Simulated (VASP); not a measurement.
# YTe: single point with PBE

The system is YTe.

```
Y Te
1.0
     0.00000    3.08392    3.08392
     3.08392    0.00000    3.08392
     3.08392    3.08392    0.00000
Y Te
1 1
Direct
  0.50000 0.50000 0.50000
  0.00000 0.00000 0.00000
```

```yaml
Program: VASP 6.6.1
Task: single point
Functional: PBE
Potentials_or_basis: VASP PAW PBE potentials, release 64 (Y_sv, Te)
Cutoff: 520 eV
k_mesh: 12 × 12 × 12
Occupations: gaussian, width 0.1 eV
Spin: no spin polarisation
```

- Pressure: 0.0 GPa
- Band gap on the k mesh: none (metal or under the smearing width)

Levels at points of the mesh, in eV from the Fermi level:
```
           k point  band 5  band 6  band 7  band 8  band 9  band 10  band 11  band 12  band 13  band 14
(0.00, 0.00, 0.00)  -13.16   -2.28   -2.28   -2.28   -0.27    -0.27    -0.27     0.29     0.29     1.22
(0.50, 0.00, 0.00)  -12.12   -6.26   -4.12   -4.12    1.50     1.67     1.67     1.80     4.41     4.41
(0.50, 0.50, 0.00)  -12.38   -5.11   -3.38   -3.38   -1.85     1.17     1.32     2.41     2.41     3.04
```

It took 26 s on 1 thread of Intel(R) Xeon(R) 6975P-C (Granite Rapids), with other jobs on the host, peak memory 0.23 GiB.

Spin-orbit coupling is left out, which matters for the levels of Te.
